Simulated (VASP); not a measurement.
A run of VASP 6.6.1:

File INCAR:

```
SYSTEM = MgCo2O4
  PREC = Accurate
  ENCUT = 520
  EDIFF = 1E-7
  ISMEAR = -1
  SIGMA = 0.05
  LREAL = .False.
  LASPH = .True.
  NELM = 120
  ALGO = Normal
  ISIF = 2
  LWAVE = .False.
  LCHARG = .True.
  ISPIN = 2
  MAGMOM = 2 2 0 0 0 0 0
  LORBIT = 11
  LMAXMIX = 4
  GGA = PE
  LELF = .True.
  LVHAR = .True.
  NBANDS = 35
```

KPOINTS

```
regular mesh
0
Gamma
  9 9 6
  0 0 0
```

POSCAR

```
MgCo2O4
1.0
    5.3939198641     -1.5154566377      0.0000000000
    5.3939198641      1.5154566377      0.0000000000
   -2.0461448384      0.0000000000      4.5218037190
Co Mg O
2 1 4
Direct
    0.2265940000      0.1899170000      0.2139060000
    0.7851650000      0.7859560000      0.7946350000
    0.4901220000      0.5075710000      0.4976060000
    0.1342370000      0.1315800000      0.4694260000
    0.6284410000      0.6399300000      0.9362690000
    0.3699820000      0.3577610000      0.0619860000
    0.8702580000      0.8604620000      0.5228880000
```

Potentials or basis: VASP PAW PBE potentials, release 64 (Co, Mg, O).

The run is started by

```bash
$ cat potpaw_PBE.64/Co/POTCAR potpaw_PBE.64/Mg/POTCAR potpaw_PBE.64/O/POTCAR > POTCAR
$ mpirun -np 1 vasp_std > vasp.out
```

Hardware: 1 thread of AMD EPYC 9R45 (Zen 5) (shared host).

Question: How long does it take, and how much memory?

Answer: Wall time 43 min on 1 thread of AMD EPYC 9R45 (Zen 5), on a shared host, peak memory 0.95 GiB. Counts: scf iterations 27, k points 244.
